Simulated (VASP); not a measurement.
# Sc2PbO (R-3m) in VASP: single point with PBE

Aim: the single point of Sc2PbO with PBE.

Everything below comes from runs of VASP 6.6.1. Logs are shortened: lines on timing, memory, paths and dates and some standing lists are left out, and cuts for length are marked.

**1. The cell of the first run**

It takes space group R-3m (No. 166, trigonal). The conventional cell has a = 3.387 Å, b = 3.387 Å, c = 18.127 Å, α = 90.00°, β = 90.00°, γ = 120.00°. Within 3.2 Å of Sc (site symmetry 3m) lie 3 Pb at 2.46 Å and 3 O at 2.48 Å. Within 3.2 Å of Pb (site symmetry -3m) lie 6 Sc at 2.46 Å. Within 3.4 Å of O (site symmetry -3m) lie 6 Sc at 2.48 Å and 6 O at 3.39 Å.

**2. Single point, PBE (C replaced by Pb, lengths x 1.087, strained)**

File INCAR:

```
SYSTEM = Sc2PbO
PREC = Accurate
ENCUT = 520
EDIFF = 1E-6
ISMEAR = 0
SIGMA = 0.1
LREAL = .False.
LASPH = .True.
NELM = 100
ALGO = Normal
ISIF = 2
LWAVE = .False.
LCHARG = .True.
GGA = PE
LELF = .True.
LVHAR = .True.
NBANDS = 29
```

File KPOINTS:

```
Automatic mesh
0
Gamma
  6 6 6
  0 0 0
```

File POSCAR:

```
Sc2PbO
1.0
    1.6933637714      0.9776640292      6.0424857794
   -1.6933637714      0.9776640292      6.0424857794
    0.0000000000     -1.9553280585      6.0424857794
Sc Pb O
2 1 1
Direct
    0.2490873793      0.2490873793      0.2490873793
    0.7509126207      0.7509126207      0.7509126207
    0.5000000000      0.5000000000      0.5000000000
    0.0000000000      0.0000000000      0.0000000000
```

Potentials or basis: VASP PAW PBE potentials, release 64 (Sc_sv, Pb_d, O).

Command:

```
cat potpaw_PBE.64/Sc_sv/POTCAR potpaw_PBE.64/Pb_d/POTCAR potpaw_PBE.64/O/POTCAR > POTCAR
mpirun -np 1 vasp_std > vasp.out
```

OUTCAR:

```text
SYSTEM = Sc2PbO
   PREC = Accurate
   ENCUT = 520
   EDIFF = 1E-6
   ISMEAR = 0
   LREAL = .False.
   LASPH = .True.
   NELM = 100
   ISIF = 2
   GGA = PE

 ion  position               nearest neighbor table
   1  0.249  0.249  0.249-   3 2.46   3 2.46   3 2.46   4 2.48   4 2.48   4 2.48
   2  0.751  0.751  0.751-   3 2.46   3 2.46   3 2.46   4 2.48   4 2.48   4 2.48
   3  0.500  0.500  0.500-   1 2.46   2 2.46   1 2.46   1 2.46   2 2.46   2 2.46
   4  0.000  0.000  0.000-   2 2.48   1 2.48   2 2.48   2 2.48   1 2.48   1 2.48

  LATTYP: Found a trigonal (rhomboedric) cell.
 ALAT       =     6.3509796261
 COS(alpha) =     0.8578165380

  Lattice vectors:

 A1 = (   1.6933637714,   0.9776640292,   6.0424857794)
 A2 = (  -1.6933637714,   0.9776640292,   6.0424857794)
 A3 = (   0.0000000000,  -1.9553280585,   6.0424857794)

Analysis of symmetry for initial positions (statically):
=====================================================================
 Subroutine PRICEL returns:
 Original cell was already a primitive cell.

 Routine SETGRP: Setting up the symmetry group for a
 trigonal (rhombohedral) supercell.

 Subroutine GETGRP returns: Found 12 space group operations
 (whereof 12 operations were pure point group operations)
 out of a pool of 12 trial point group operations.

The static configuration has the point symmetry D_3d.

Analysis of symmetry for dynamics (positions and initial velocities):
=====================================================================
 Subroutine PRICEL returns:
 Original cell was already a primitive cell.

 Routine SETGRP: Setting up the symmetry group for a
 trigonal (rhombohedral) supercell.

 Subroutine GETGRP returns: Found 12 space group operations
 (whereof 12 operations were pure point group operations)
 out of a pool of 12 trial point group operations.

The dynamic configuration has the point symmetry D_3d.

 Subroutine INISYM returns: Found 12 space group operations
 (whereof 12 operations are pure point group operations),
 and found     1 'primitive' translations

----------------------------------------------------------------------------------------

                                     Primitive cell

  volume of cell :      60.0215

  direct lattice vectors                    reciprocal lattice vectors
     1.693363771  0.977664029  6.042485779     0.295270283  0.170474377  0.055164935
    -1.693363771  0.977664029  6.042485779    -0.295270283  0.170474377  0.055164935
     0.000000000 -1.955328058  6.042485779     0.000000000 -0.340948755  0.055164935

  length of vectors
     6.350979626  6.350979626  6.350979626     0.345382720  0.345382720  0.345382720

  position of ions in fractional coordinates (direct lattice)
     0.249087379  0.249087379  0.249087379
     0.750912621  0.750912621  0.750912621
     0.500000000  0.500000000  0.500000000
     0.000000000  0.000000000  0.000000000

  ion indices of the primitive-cell ions
   primitive index   ion index
                 1           1
                 2           2
                 3           3
                 4           4

----------------------------------------------------------------------------------------

 KPOINTS: Automatic mesh

Automatic generation of k-mesh.
 Grid dimensions read from file:
 generate k-points for:    6    6    6

 Generating k-lattice:

  Cartesian coordinates                     Fractional coordinates (reciprocal lattice)
     0.049211714  0.028412396  0.009194156     0.166666667 -0.000000000  0.000000000
    -0.049211714  0.028412396  0.009194156    -0.000000000  0.166666667  0.000000000
     0.000000000 -0.056824792  0.009194156     0.000000000  0.000000000  0.166666667

  Length of vectors
     0.057563787  0.057563787  0.057563787

  Shift w.r.t. Gamma in fractional coordinates (k-lattice)
     0.000000000  0.000000000  0.000000000

 Subroutine IBZKPT returns following result:
 ===========================================

 Found     32 irreducible k-points:

 Following reciprocal coordinates:
            Coordinates               Weight
  0.000000  0.000000  0.000000      1.000000
  0.166667  0.000000  0.000000      6.000000
  0.333333  0.000000  0.000000      6.000000
  0.500000  0.000000  0.000000      3.000000
  0.166667  0.166667  0.000000      6.000000
  0.333333  0.166667 -0.000000     12.000000
[... 16 lines left out ...]
  0.500000  0.500000  0.166667      6.000000
 -0.333333  0.500000  0.166667     12.000000
 [... further k-points ...]
   k-points           NKPTS =     32   k-points in BZ     NKDIM =     32   number of bands    NBANDS=     29
   number of dos      NEDOS =    301   number of ions     NIONS =      4
   total plane-waves  NPLWV = 110592
   dimension x,y,z NGX =    48 NGY =   48 NGZ =   48
   dimension x,y,z NGXF=    96 NGYF=   96 NGZF=   96
   ions per type =               2   1   1
   NGX,Y,Z   is equivalent  to a cutoff of  12.56, 12.56, 12.56 a.u.
   NGXF,Y,Z  is equivalent  to a cutoff of  25.13, 25.13, 25.13 a.u.
 SYSTEM =  Sc2PbO
   PREC   = accura    normal or accurate (medium, high low for compatibility)
   ISTART =      0    job   : 0-new  1-cont  2-samecut
   ICHARG =      2    charge: 1-file 2-atom 10-const
   ISPIN  =      1    spin polarized calculation?
   LNONCOLLINEAR =      F non collinear calculations
   LSORBIT =      F    spin-orbit coupling
   LASPH  =      T    aspherical Exc in radial PAW
   ENCUT  =  520.0 eV  38.22 Ry    6.18 a.u.  11.81 11.81 11.81*2*pi/ulx,y,z
   NELM   =    100;   NELMIN=  2; NELMDL= -5     # of ELM steps
   EDIFF  = 0.1E-05   stopping-criterion for ELM
   LREAL  =      F    real-space projection
   EDIFFG = 0.1E-04   stopping-criterion for IOM
   NSW    =      0    number of steps for IOM
   IBRION =     -1    ionic relax: 0-MD 1-quasi-New 2-CG
   NFREE  =      0    steps in history (QN), initial steepest desc. (CG)
   ISIF   =      2    stress and relaxation
   ISYM   =      2    0-nonsym 1-usesym 2-fastsym
   POTIM  = 0.5000    time-step for ionic-motion
   TEBEG  =    0.0;   TEEND  =   0.0 temperature during run
   PSTRESS=    0.0 pullay stress
   NELECT =      42.0000    total number of electrons
   NUPDOWN=      -1.0000    fix difference up-down
   EMIN   =  10.00;   EMAX   =-10.00  energy-range for DOS
   EFERMI =   0.00;   METHOD = LEGACY
   ISMEAR =     0;   SIGMA  =   0.10  broadening in eV -4-tet -1-fermi 0-gaus
   EFERMI_NEDOS =   21; number of points for ismear=-14 and -15
   IALGO  =     38    algorithm
   IMIX   =      4    mixing-type and parameters
     AMIX     =   0.40;   BMIX     =  1.00
     AMIX_MAG =   1.60;   BMIX_MAG =  1.00
  volume/ion in A,a.u.               =      15.01       101.26
  Fermi-wavevector in a.u.,A,eV,Ry     =   1.453413  2.746552 28.741068  2.112409
  Thomas-Fermi vector in A             =   2.570682
   LORBIT       =      0    0 simple, 1 ext, 2 COOP (PROOUT), +10 PAW based schemes
   GGA     = PE    functional components
   LHFCALC =     F    Hartree Fock is set to
   AEXX    =    0.0000 exact exchange contribution
   IVDW    =     0    specifies the selected vdW correction
   LEPSILON=     F    determine dielectric tensor
   LRPA    =     F    only Hartree local field effects (RPA)
 non-spin polarized calculation
 Gauss-broadening in eV      SIGMA  =   0.10
  energy-cutoff  :      520.00
  volume of cell :       60.02
 maximum number of plane-waves:      1649
   NGX = 23   NGY = 23   NGZ = 23

 number of electron      42.0000003 magnetization

 Free energy of the ion-electron system (eV)
  ---------------------------------------------------
  ext. energy  EPLUGINS =         0.00000000
  ---------------------------------------------------
  free energy    TOTEN  =       -21.35346556 eV

  energy without entropy =      -21.34661364  energy(sigma->0) =      -21.35003960

 E-fermi :   8.5263     XC(G=0): -11.7237

 val. band max:        8.4708302906   @ k =   0.5000   0.1667   0.1667
 cond. band min:       8.5336555877   @ k =   0.5000   0.3333   0.3333
 fundamental gap:      0.0628252972
 Fermi energy:         8.5262575012

 k-point     1 :       0.0000    0.0000    0.0000
  band No.  band energies     occupation
      1     -40.9247      2.00000
      2     -40.8952      2.00000
      3     -19.9275      2.00000
      4     -19.6158      2.00000
      5     -19.6097      2.00000
      6     -19.6097      2.00000
[... 21 lines left out ...]
     28      11.0178      0.00000
     29      11.0178      0.00000

 k-point     2 :       0.1667    0.0000    0.0000
  band No.  band energies     occupation
      1     -40.9143      2.00000
      2     -40.8909      2.00000
      3     -19.8854      2.00000
      4     -19.6842      2.00000
      5     -19.6207      2.00000
      6     -19.6110      2.00000
[... 21 lines left out ...]
     28      11.4780      0.00000
     29      12.0484      0.00000

 k-point     3 :       0.3333    0.0000    0.0000
  band No.  band energies     occupation
      1     -40.8934      2.00000
      2     -40.8822      2.00000
      3     -19.8178      2.00000
      4     -19.7872      2.00000
      5     -19.7434      2.00000
      6     -19.6668      2.00000
[... 21 lines left out ...]
     28      11.9672      0.00000
     29      12.3661      0.00000

 k-point     4 :       0.5000    0.0000    0.0000
  band No.  band energies     occupation
      1     -40.8832      2.00000
      2     -40.8776      2.00000
      3     -19.8666      2.00000
      4     -19.8072      2.00000
      5     -19.7572      2.00000
      6     -19.6950      2.00000
[... 21 lines left out ...]
     28      12.2890      0.00000
     29      12.5213      0.00000

 k-point     5 :       0.1667    0.1667    0.0000
  band No.  band energies     occupation
      1     -40.9138      2.00000
      2     -40.8914      2.00000
      3     -19.8798      2.00000
      4     -19.6845      2.00000
      5     -19.6250      2.00000
      6     -19.6216      2.00000
[... 21 lines left out ...]
     28      11.8250      0.00000
     29      12.3819      0.00000
[... 510 lines left out ...]
     28      12.2217      0.00000
     29      12.7791      0.00000

 k-point    22 :      -0.1667    0.3333    0.1667
  band No.  band energies     occupation
      1     -40.8824      2.00000
      2     -40.8784      2.00000
      3     -19.8509      2.00000
      4     -19.7736      2.00000
      5     -19.7397      2.00000
      6     -19.7012      2.00000
[... 21 lines left out ...]
     28      11.9515      0.00000
     29      13.2951      0.00000

 k-point    23 :       0.5000    0.5000    0.1667
  band No.  band energies     occupation
      1     -40.8895      2.00000
      2     -40.8861      2.00000
      3     -19.8409      2.00000
      4     -19.8065      2.00000
      5     -19.7034      2.00000
      6     -19.6636      2.00000
[... 21 lines left out ...]
     28      11.7850      0.00000
     29      12.1880      0.00000

 k-point    24 :      -0.3333    0.5000    0.1667
  band No.  band energies     occupation
      1     -40.8807      2.00000
      2     -40.8801      2.00000
      3     -19.8594      2.00000
      4     -19.7997      2.00000
      5     -19.7121      2.00000
      6     -19.7078      2.00000
[... 21 lines left out ...]
     28      12.2871      0.00000
     29      12.5514      0.00000

 [... further k-points ...]
[... 5 lines left out ...]
  --------------------------------------------------------------------------------------
  -------------------------------------------------------------------------------------
  Total       20.2548635     20.2548635     16.8540907      0.0000000     -0.0000000      0.0000000
  in kB      540.6710494    540.6710494    449.8928813      0.0000000     -0.0000000      0.0000000
  external PRESSURE =     510.4116600 kB  Pullay stress =       0.0000000 kB

 VOLUME and BASIS-vectors are now :
 -----------------------------------------------------------------------------
  energy-cutoff  :      520.00
  volume of cell :       60.02
      direct lattice vectors                 reciprocal lattice vectors
     1.693363771  0.977664029  6.042485779     0.295270283  0.170474377  0.055164935
    -1.693363771  0.977664029  6.042485779    -0.295270283  0.170474377  0.055164935
     0.000000000 -1.955328058  6.042485779     0.000000000 -0.340948755  0.055164935

 POSITION                                       TOTAL-FORCE (eV/Angst)
 -----------------------------------------------------------------------------------
      0.00000     -0.00000      4.51532         0.000000     -0.000000      8.782989
      0.00000     -0.00000     13.61214         0.000000      0.000000     -8.782989
      0.00000     -0.00000      9.06373         0.000000      0.000000     -0.000000
      0.00000      0.00000      0.00000         0.000000     -0.000000     -0.000000
 -----------------------------------------------------------------------------------
    total drift:                                0.000000      0.000000     -0.000000

  FREE ENERGIE OF THE ION-ELECTRON SYSTEM (eV)
  ---------------------------------------------------
  free  energy   TOTEN  =       -21.3534655598 eV

  energy  without entropy=      -21.3466136439  energy(sigma->0) =      -21.35003960
```

It took 4.5 min on 1 thread of Intel Xeon Platinum 8488C (Sapphire Rapids), shared host; peak memory 0.35 GiB.

Results:

```
Free energy            : -21.3535 eV
Pressure               : 51.0 GPa
Largest force          : 8.783 eV/Å
Band gap on the k mesh : zero (bands 21 and 22 overlap by 0.92 eV)
```

Forces on the atoms (eV/Å):
```
Sc   0.000  0.000  8.783
Sc   0.000  0.000 -8.783
Pb   0.000  0.000  0.000
O    0.000  0.000  0.000
```

Caveat: the k points lie up to 0.36 Å⁻¹ apart, too coarse for converged energies and pressures of a metal; the cell differs from its parent crystal (C replaced by Pb, lengths x 1.087, strained); spin-orbit coupling is left out, which moves the levels of the heavy elements; forces of over 1 eV/Å act on the atoms, so gaps and moduli don't describe the material at rest.
